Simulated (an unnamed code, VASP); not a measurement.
# LaGe2 in two plane-wave programs

Aim: how closely do two programs agree when they are given the same cell, functional and k mesh? The cell is taken from a series of runs on this material, whose earlier steps may have relaxed, scaled, displaced or heated it; both programs get it as it stands.

Method: plane waves, with VASP 6.6.1 beside it; single point at PBE, in the unnamed code.

**1. Starting point**

The structure is tetragonal, space group I4_1/amd (No. 141). The conventional cell has a = 4.321 Å, b = 4.321 Å, c = 15.681 Å, α = 90.00°, β = 90.00°, γ = 90.00°. Nearest to La lie 12 Ge at 3.32 to 3.41 Å. Nearest to Ge lie 3 Ge at 2.54 to 2.58 Å and 6 La at 3.32 to 3.41 Å. Farther neighbours are not listed.

**2. The unnamed code: single point, PBE**

The unnamed code runs on its default PAW (the set named soft_2) files.

A single point gives forces, pressure and levels at one fixed geometry, so differences don't come from the geometry; what else differs is listed under the comparison.

Contents of input.yaml:

```yaml
crystal:
  lattice:
    - [-2.160492, 2.160492, 7.840547]
    - [2.160492, -2.160492, 7.840547]
    - [2.160492, 2.160492, -7.840547]
  atoms:
    - { symbol: La, position: [0.25, 0.75, 0.5] }
    - { symbol: La, position: [0.5, 0.5, 0.0] }
    - { symbol: Ge, position: [0.667876, 0.167876, 0.5] }
    - { symbol: Ge, position: [0.082124, 0.082124, 0.0] }
    - { symbol: Ge, position: [0.832124, 0.332124, 0.5] }
    - { symbol: Ge, position: [0.917876, 0.917876, 0.0] }
hamiltonian:
  xc: pbe
scf:
  occupations: { method: fermi_dirac, width: 0.1 }
kpoints:
  mp_grid: { grid: [13, 13, 13] }
output:
  dos: { projected: false, e_range: [-8, 6], de: 0.05 }
  forces: true
  stress: true
```

Started as:

```console
$ dft run input.yaml --threads 2 --pin off --max-ram 4096MiB --backend cpu --events-out ev --progress --plain --runs-dir out
```

Numbers of over 12 decimals in the logs are rounded to 6 here.

What it wrote:

```text
basis.fft_grid_basis auto: the FFT boxes are laid along the combinations [[1, 0, 1], [0, 1, 1], [0, 0, 1]] of the cell's own vectors, 4.321, 4.321 and 8.415 Å long. The dense box has 30×30×60 points. Along the cell's own vectors, as sized, it would have 60×60×60, 4.00 times as many. Of the 16 symmetry operations that the crystal satisfies within crystal.symmetry.tolerance (time reversal apart; of a slab, those that k [...]
Engine: dft, x86_64-unknown-linux-gnu
Pseudopotentials: kind: paw
Pseudopotential: La, paw, valence charge 11, recommended cutoff 420 eV (normal), La.paw
Pseudopotential: Ge, paw, valence charge 14, recommended cutoff 420 eV (normal), Ge.paw
Functional definition: PBE
  parameter kappa = 0.804
  parameter beta = 0.066725
  exchange = pbe_x(kappa = kappa, mu = beta*pi^2/3)
  correlation = pbe_c(beta = beta)
Crystal: 6 atoms, lattice volume = 146.390 Å³
Basis set: ecut = 420 eV, 2835 PW (Γ), FFT grids on a1+a3, a2+a3, a3, exchange–correlation on 60×60×120 points (8 copies of the dense FFT grid, shifted against one another)
Bands: 47, of which v1, the nominal top of the filled ones, is band 39 counted from 1 (38 counted from 0)
Symmetry: 16 space group operations
Space group: I41/amd (ITA 141), of the structure as read, at distance tolerance 5.3e-5 Å
k-points: 196 of 2197
Non-local potential: La, projectors of the file, l = 0: 3, l = 1: 2, l = 2: 2, l = 3: 3
Non-local potential: Ge, projectors of the file, l = 0: 2, l = 1: 2, l = 2: 3, l = 3: 1
PAW form: soft (Blöchl's): semilocal exchange-correlation on the pseudo side does not see the compensation charge
PAW one-centre angular grid: La, 590 points (default); XC on 64 Gauss nodes
PAW one-centre angular grid: Ge, 590 points (default); XC on 64 Gauss nodes
Initial density: superposition of atomic densities (neutral atoms: chi_scale 0, normalization atom), corrected by the library's trained network
Initial wavefunctions: pseudopotential atomic-orbital guess
Functional: x = pbe(κ = 0.804, μ = 0.219515), c = pbe(β = 0.066725)
SCF iter   1: F=—  HF=-29684.297155 eV  |F-HF|=—  |Δ(HF+E_count)|=         —  Δρ=1.91e-3  dr2=5.46e-3  ethr=1.77e-3  ⟨swp⟩=5.2  Hψ=33178  notcnv=0
preconditioner: auto → Kerker (q_TF=auto, 2.457 Å⁻¹)  [metal: Δε(μ)=0.009 eV  Ē_g=18.592 eV  σ=0.100 eV  W_gap=0.02  n_scr=34 (ndim 8)  ℏωp=26.4 eV  f_vac=0.000  D(μ)=2.41/eV (n_scr^D=12)]
SCF iter   2: F=—  HF=-29684.293272 eV  |F-HF|=—  |Δ(HF+E_count)|=   3.88e-3  Δρ=1.11e-3  dr2=1.80e-3  ethr=7.00e-6  ⟨swp⟩=2.2  Hψ=20019  notcnv=0
SCF iter   3: F=—  HF=-29684.293523 eV  |F-HF|=—  |Δ(HF+E_count)|=   2.51e-4  Δρ=4.44e-4  dr2=2.73e-4  ethr=2.31e-6  ⟨swp⟩=2.0  Hψ=16863  notcnv=0
SCF iter   4: F=—  HF=-29684.293341 eV  |F-HF|=—  |Δ(HF+E_count)|=   1.82e-4  Δρ=1.82e-4  dr2=6.50e-5  ethr=3.50e-7  ⟨swp⟩=2.0  Hψ=16540  notcnv=0
SCF iter   5: F=—  HF=-29684.293297 eV  |F-HF|=—  |Δ(HF+E_count)|=   4.42e-5  Δρ=5.31e-5  dr2=3.67e-6  ethr=8.33e-8  ⟨swp⟩=2.0  Hψ=16561  notcnv=0
SCF iter   6: F=—  HF=-29684.293296 eV  |F-HF|=—  |Δ(HF+E_count)|=   9.49e-7  Δρ=1.38e-5  dr2=3.66e-7  ethr=4.71e-9  ⟨swp⟩=2.0  Hψ=17094  notcnv=0
SCF iter   7: F=-29684.293296 eV  HF=-29684.293296 eV  |F-HF|=1.23e-8  |Δ(HF+E_count)|=   5.24e-8  Δρ=3.04e-6  dr2=2.63e-8  ethr=1.28e-10  ⟨swp⟩=8.3  Hψ=40686  notcnv=0
SCF 1 converged in 7 iterations: F = -29684.293296 eV  dr2 = 2.63e-8
  greatest PAW one-centre occupation: 0.998 electrons in one spin orbital (limit 2), on the Ge atom at site 5 (counted from 0), in its partial waves of l = 2
SCF converged after 7 iterations
Free energy (F): -29684.293296 eV
Harris-Foulkes:  -29684.293296 eV  (|F-HF|=1.23e-8)
Internal energy: -29684.209917 eV  (E = F + TS)
E sigma→0 (E₀):  -29684.251607 eV
Entropy (-TS):   -0.083379 eV (-13.896 meV/atom)
Fermi energy:    11.285275 eV
--- Per-component energies (eV) ---
  E_band       = -525.117679
  E_kinetic    = 828.282171
  E_local      = -10423.121041  (includes V_loc(G=0)·N_el)
  E_nonlocal   = 1860.153793
  E_hartree    = 4567.229783
  E_xc         = -582.339409
  E_vxc        = -555.337376  (∫ρ·V_xc dr)
  E_paw        = -18907.263317  (= ΣΔE_a)
  E_vpaw       = -1369.564323  (= ΣTr[D̂ρ^β])
  E_aug_tail   = 0.001209  (compensation charges beyond the density's cutoff)
  E_ewald      = -7027.153108
  E_smearing   = -0.083379  (= −TS)
  E_closure    = 0.000000  (closes the sum)
  Σ components = -29684.293296   (vs F -29684.293296, Δ=0.00e0)
--- Forces (eV/Å), atoms counted from 1 ---
  atom   1  La     0.00000000    -0.00000000     0.00000000
  atom   2  La     0.00000000    -0.00000000     0.00000000
  atom   3  Ge     0.00000000    -0.00000000     0.05609562
  atom   4  Ge     0.00000000    -0.00000000    -0.05609562
  atom   5  Ge     0.00000000     0.00000000    -0.05609562
  atom   6  Ge    -0.00000000     0.00000000     0.05609562
  max |Σ_I F_I| component: 7.98e-17 eV/Å
--- Stress (GPa, compression-positive) ---
        0.060002       0.000000       0.000000
        0.000000       0.060002      -0.000000
        0.000000       0.000000       0.078965
  P = ⅓ Tr σ = 0.0663 GPa (0.663 kbar)
--- Band table (eV; the first three rows and the last of 196) ---
  k-point 0: bands = [... 35 lower, 9.5436, 9.5436, 10.6423, 10.7053, 10.7955, 12.2582, 12.4714, 12.4714, ... 4 higher]
  k-point 1: bands = [... 35 lower, 9.2544, 9.5410, 10.6846, 10.9250, 11.1453, 12.1033, 12.1184, 12.4698, ... 4 higher]
  k-point 2: bands = [... 35 lower, 9.5262, 9.7762, 10.8979, 11.0553, 11.3002, 11.5766, 12.0700, 12.4477, ... 4 higher]
  k-point 195: bands = [... 35 lower, 9.5114, 9.7164, 10.1644, 11.6926, 11.8561, 12.1355, 12.1364, 12.7329, ... 4 higher]
```

The job ended after 27 s (2 threads of Intel Xeon 6975P-C (Granite Rapids), shared host).

In the SCF lines HF is the Harris–Foulkes energy and dr2 the Hartree energy of the density residual, in eV; the loop may stop once dr2 is under the threshold and the program's other checks hold. Hψ counts applications of the Hamiltonian.

**3. VASP: single point, PBE**

The same cell, functional, mesh and smearing now go to VASP, with its own data sets and cutoff.

Lines of VASP's logs that name or quote its potential files are left out.

Contents of INCAR:

```
SYSTEM = LaGe2
PREC = Accurate
ENCUT = 410
EDIFF = 1E-06
NELM = 100
ISMEAR = -1
SIGMA = 0.1
LREAL = .FALSE.
ALGO = Normal
GGA = PE
NBANDS = 48
LORBIT = 11
LWAVE = .FALSE.
LCHARG = .FALSE.
KPAR = 2
ISIF = 2
```

Contents of POSCAR:

```
LaGe2
1.0
   -2.1604920000      2.1604920000      7.8405470000
    2.1604920000     -2.1604920000      7.8405470000
    2.1604920000      2.1604920000     -7.8405470000
La Ge
2 4
Direct
    0.2500000000      0.7500000000      0.5000000000
    0.5000000000      0.5000000000      0.0000000000
    0.6678760000      0.1678760000      0.5000000000
    0.0821240000      0.0821240000      0.0000000000
    0.8321240000      0.3321240000      0.5000000000
    0.9178760000      0.9178760000      0.0000000000
```

Contents of KPOINTS:

```
Automatic mesh
0
Gamma
13 13 13
0 0 0
```

PAW data sets: La and Ge_d (PBE family, release 64).

Started as:

```console
$ mpirun -np 2 vasp_std
```

What it wrote:

```text
[banner, memory and clock lines left out]
running    2 mpi-ranks, on    1 nodes
 distrk:  each k-point on    1 cores,    2 groups
 distr:  one band on    1 cores,    1 groups

 POSCAR found type information on POSCAR LaGe
 POSCAR found :  2 types and       6 ions
 LDA part: xc-table for (Slater+PW92), standard interpolation
 POSCAR, INCAR and KPOINTS ok, starting setup
 FFT: planning ... GRIDC
 FFT: planning ... GRID_SOFT
 FFT: planning ... GRID
 WAVECAR not read
 entering main loop
       N       E                     dE             d eps       ncg     rms          rms(c)
DAV:   1     0.840670796764E+03    0.84067E+03   -0.29197E+04 20024   0.324E+03
DAV:   2     0.190436374489E+03   -0.65023E+03   -0.59022E+03 21616   0.743E+02
DAV:   3    -0.109621997647E+02   -0.20140E+03   -0.19683E+03 26968   0.278E+02
DAV:   4    -0.303899735000E+02   -0.19428E+02   -0.18758E+02 28928   0.864E+01
DAV:   5    -0.319362856330E+02   -0.15463E+01   -0.15159E+01 35008   0.264E+01    0.532E+00
DAV:   6    -0.320268171270E+02   -0.90531E-01   -0.16417E+00 34408   0.685E+00    0.293E+00
DAV:   7    -0.320207464815E+02    0.60706E-02   -0.28415E-01 33232   0.359E+00    0.475E-01
DAV:   8    -0.320228541811E+02   -0.21077E-02   -0.36418E-02 34888   0.124E+00    0.149E-01
DAV:   9    -0.320232005968E+02   -0.34642E-03   -0.57482E-03 33928   0.525E-01    0.512E-02
DAV:  10    -0.320232899929E+02   -0.89396E-04   -0.81280E-04 33472   0.176E-01    0.292E-02
DAV:  11    -0.320233130964E+02   -0.23103E-04   -0.12685E-04 34264   0.619E-02    0.957E-03
DAV:  12    -0.320233145248E+02   -0.14285E-05   -0.18278E-05 30400   0.281E-02    0.425E-03
DAV:  13    -0.320233148701E+02   -0.34526E-06   -0.22502E-06 19472   0.116E-02
   1 F= -.32023315E+02 E0= -.31981988E+02  d E =-.826536E-01
```

From OUTCAR (step 3):

```text
ion  position               nearest neighbor table
   1  0.250  0.750  0.500-
   2  0.500  0.500  0.000-
   3  0.668  0.168  0.500-   4 2.54   4 2.54   5 2.58
   4  0.082  0.082  0.000-   3 2.54   3 2.54   6 2.58
   5  0.832  0.332  0.500-   6 2.54   6 2.54   3 2.58
   6  0.918  0.918  0.000-   5 2.54   5 2.54   4 2.58

  LATTYP: Found a body centered tetragonal cell.
 ALAT       =     4.3209840000
 C/A-ratio  =     3.6290562520

 Subroutine GETGRP returns: Found 16 space group operations
 (whereof  8 operations were pure point group operations)

The static configuration has the point symmetry D_2d.
 The point group associated with its full space group is D_4h.

 Found    196 irreducible k-points:

   k-points           NKPTS =    196   k-points in BZ     NKDIM =    196   number of bands    NBANDS=     48

   dimension x,y,z NGX =    56 NGY =   56 NGZ =   56
   dimension x,y,z NGXF=   112 NGYF=  112 NGZF=  112

   ENCUT  =  410.0 eV  30.13 Ry    5.49 a.u.  13.89 13.89 13.89*2*pi/ulx,y,z

   NELECT =      78.0000    total number of electrons

 k-points in reciprocal lattice and weights: Automatic mesh
   0.00000000  0.00000000  0.00000000       0.000
   0.07692308  0.00000000  0.00000000       0.004
   0.15384615  0.00000000 -0.00000000       0.004
   0.23076923  0.00000000  0.00000000       0.004
   0.30769231  0.00000000 -0.00000000       0.004
   0.38461538  0.00000000 -0.00000000       0.004
   0.46153846  0.00000000 -0.00000000       0.004
   0.07692308  0.07692308  0.00000000       0.004
   0.15384615  0.07692308 -0.00000000       0.007
[...]
-0.46153846  0.46153846  0.46153846       0.002
  -0.46153846 -0.46153846  0.46153846       0.001

 average (electrostatic) potential at core
       1 -96.9797       2 -96.9797       3 -71.6325       4 -71.6325       5 -71.6325
       6 -71.6325

 E-fermi :   7.4686

 k-point     1 :       0.0000    0.0000    0.0000
  band No.  band energies     occupation
    ...
     36       5.7208      2.00000
     37       5.7208      2.00000
     38       6.8225      1.99688
     39       6.8874      1.99403
     40       6.9747      1.98577
     41       8.4565      0.00010
     42       8.6788      0.00001
     43       8.6788      0.00001
     44       8.8198      0.00000
     45       8.8198      0.00000
    ...

 k-point     2 :       0.0769    0.0000    0.0000
  band No.  band energies     occupation
    ...
     36       5.5578      2.00000
     37       5.7285      2.00000
     38       6.8187      1.99699
     39       6.9860      1.98409
     40       7.2467      1.80387
     41       8.4638      0.00010
     42       8.5398      0.00004
     43       8.5653      0.00003
     44       8.7865      0.00000
     45       8.8731      0.00000
    ...

 k-point     3 :       0.1538    0.0000   -0.0000
  band No.  band energies     occupation
    ...
     35       5.1046      2.00000
     36       5.3589      2.00000
     37       5.7501      2.00000
     38       6.7677      1.99819
     39       7.1135      1.94418
     40       7.8548      0.04117
     41       8.2246      0.00104
     42       8.2834      0.00058
     43       8.5332      0.00005
     44       8.7197      0.00001
    ...

  Total       -0.2093816     -0.2093816     -0.1507455      0.0000000      0.0000000      0.0000000
  in kB       -2.2915923     -2.2915923     -1.6498454      0.0000000      0.0000000      0.0000000
  external PRESSURE =      -2.0776766 kB  Pullay stress =       0.0000000 kB

  energy-cutoff  :      410.00
  volume of cell :      146.39
      direct lattice vectors                 reciprocal lattice vectors
    -2.160492000  2.160492000  7.840547000     0.000000000  0.231428767  0.063771061
     2.160492000 -2.160492000  7.840547000     0.231428767  0.000000000  0.063771061
     2.160492000  2.160492000 -7.840547000     0.231428767  0.231428767  0.000000000

 POSITION                                       TOTAL-FORCE (eV/Angst)
 -----------------------------------------------------------------------------------
      2.16049     -0.00000      3.92027        -0.000000     -0.000000      0.000000
      0.00000      0.00000      7.84055        -0.000000     -0.000000      0.000000
     -0.00000      2.16049      2.63248         0.000000      0.000000      0.058232
      0.00000      0.00000      1.28779         0.000000      0.000000     -0.058232
      0.00000      2.16049      5.20807        -0.000000     -0.000000     -0.058232
      0.00000      0.00000     14.39330        -0.000000     -0.000000      0.058232
 -----------------------------------------------------------------------------------
    total drift:                                0.000000      0.000000     -0.000000

  FREE ENERGIE OF THE ION-ELECTRON SYSTEM (eV)
  ---------------------------------------------------
  free  energy   TOTEN  =       -32.0233148701 eV

  energy  without entropy=      -31.9406612395  energy(sigma->0) =      -31.98198805

 total charge
# of ion       s       p       d       f       tot
--------------------------------------------------
    1        2.004   5.637   0.723   0.127   8.491
    2        2.004   5.637   0.723   0.127   8.491
    3        1.179   1.163  10.017   0.000  12.359
    4        1.179   1.163  10.017   0.000  12.359
    5        1.179   1.163  10.017   0.000  12.359
    6        1.179   1.163  10.017   0.000  12.359
--------------------------------------------------
tot          8.723  15.928  41.514   0.253  66.419

[... 3 further parts left out ...]
```

The run ends at a pressure of -0.21 GPa, with forces up to 0.058 eV/Å.

**4. Side by side**

Known differences besides the potentials themselves: the cutoff is 420 eV in the unnamed code and 410 eV in VASP; VASP leaves aspherical gradient terms in its spheres out (LASPH is not set), the unnamed code keeps them. Total energies have different zeros and are not compared.

The two programs side by side:

```csv
quantity,unnamed code,VASP,difference
pressure (GPa),0.07,-0.21,+0.27
```

Forces (eV/Å; atoms numbered as in POSCAR):

```csv
atom,"unnamed code x, y, z","VASP x, y, z"
La1,"0.000, 0.000, 0.000","0.000, 0.000, 0.000"
La2,"0.000, 0.000, 0.000","0.000, 0.000, 0.000"
Ge3,"0.000, 0.000, 0.056","0.000, 0.000, 0.058"
Ge4,"0.000, 0.000, -0.056","0.000, 0.000, -0.058"
Ge5,"0.000, 0.000, -0.056","0.000, 0.000, -0.058"
Ge6,"0.000, 0.000, 0.056","0.000, 0.000, 0.058"
```

The forces differ by 1.0 meV/Å r.m.s., which is 3.7 % of the r.m.s. force of 0.03 eV/Å (both taken over all components).

**5. Results**

```yaml
difference_in_pressure_single_point_pbe: 0.27 GPa
```

What this shows: The difference in pressure is 0.27 GPa (single point, PBE), within the 1 GPa picked in this series as the mark of a large difference. Such differences can come from data sets, numerical settings and the points named under the comparisons, not from the functional's error against experiment.

[Lines on the potential files, build, host, timing and source positions are cut from VASP's logs without a mark.]

[Logs are printed without paths, hosts, clocks, repeated set-up lines and the standing remarks that a program may print on its own settings, such as how far it seeks lower states.]

[Hosts, paths, dates, database ids (printed as entryN), source tags and the programs' standing remarks are cut or masked in the printed files.]
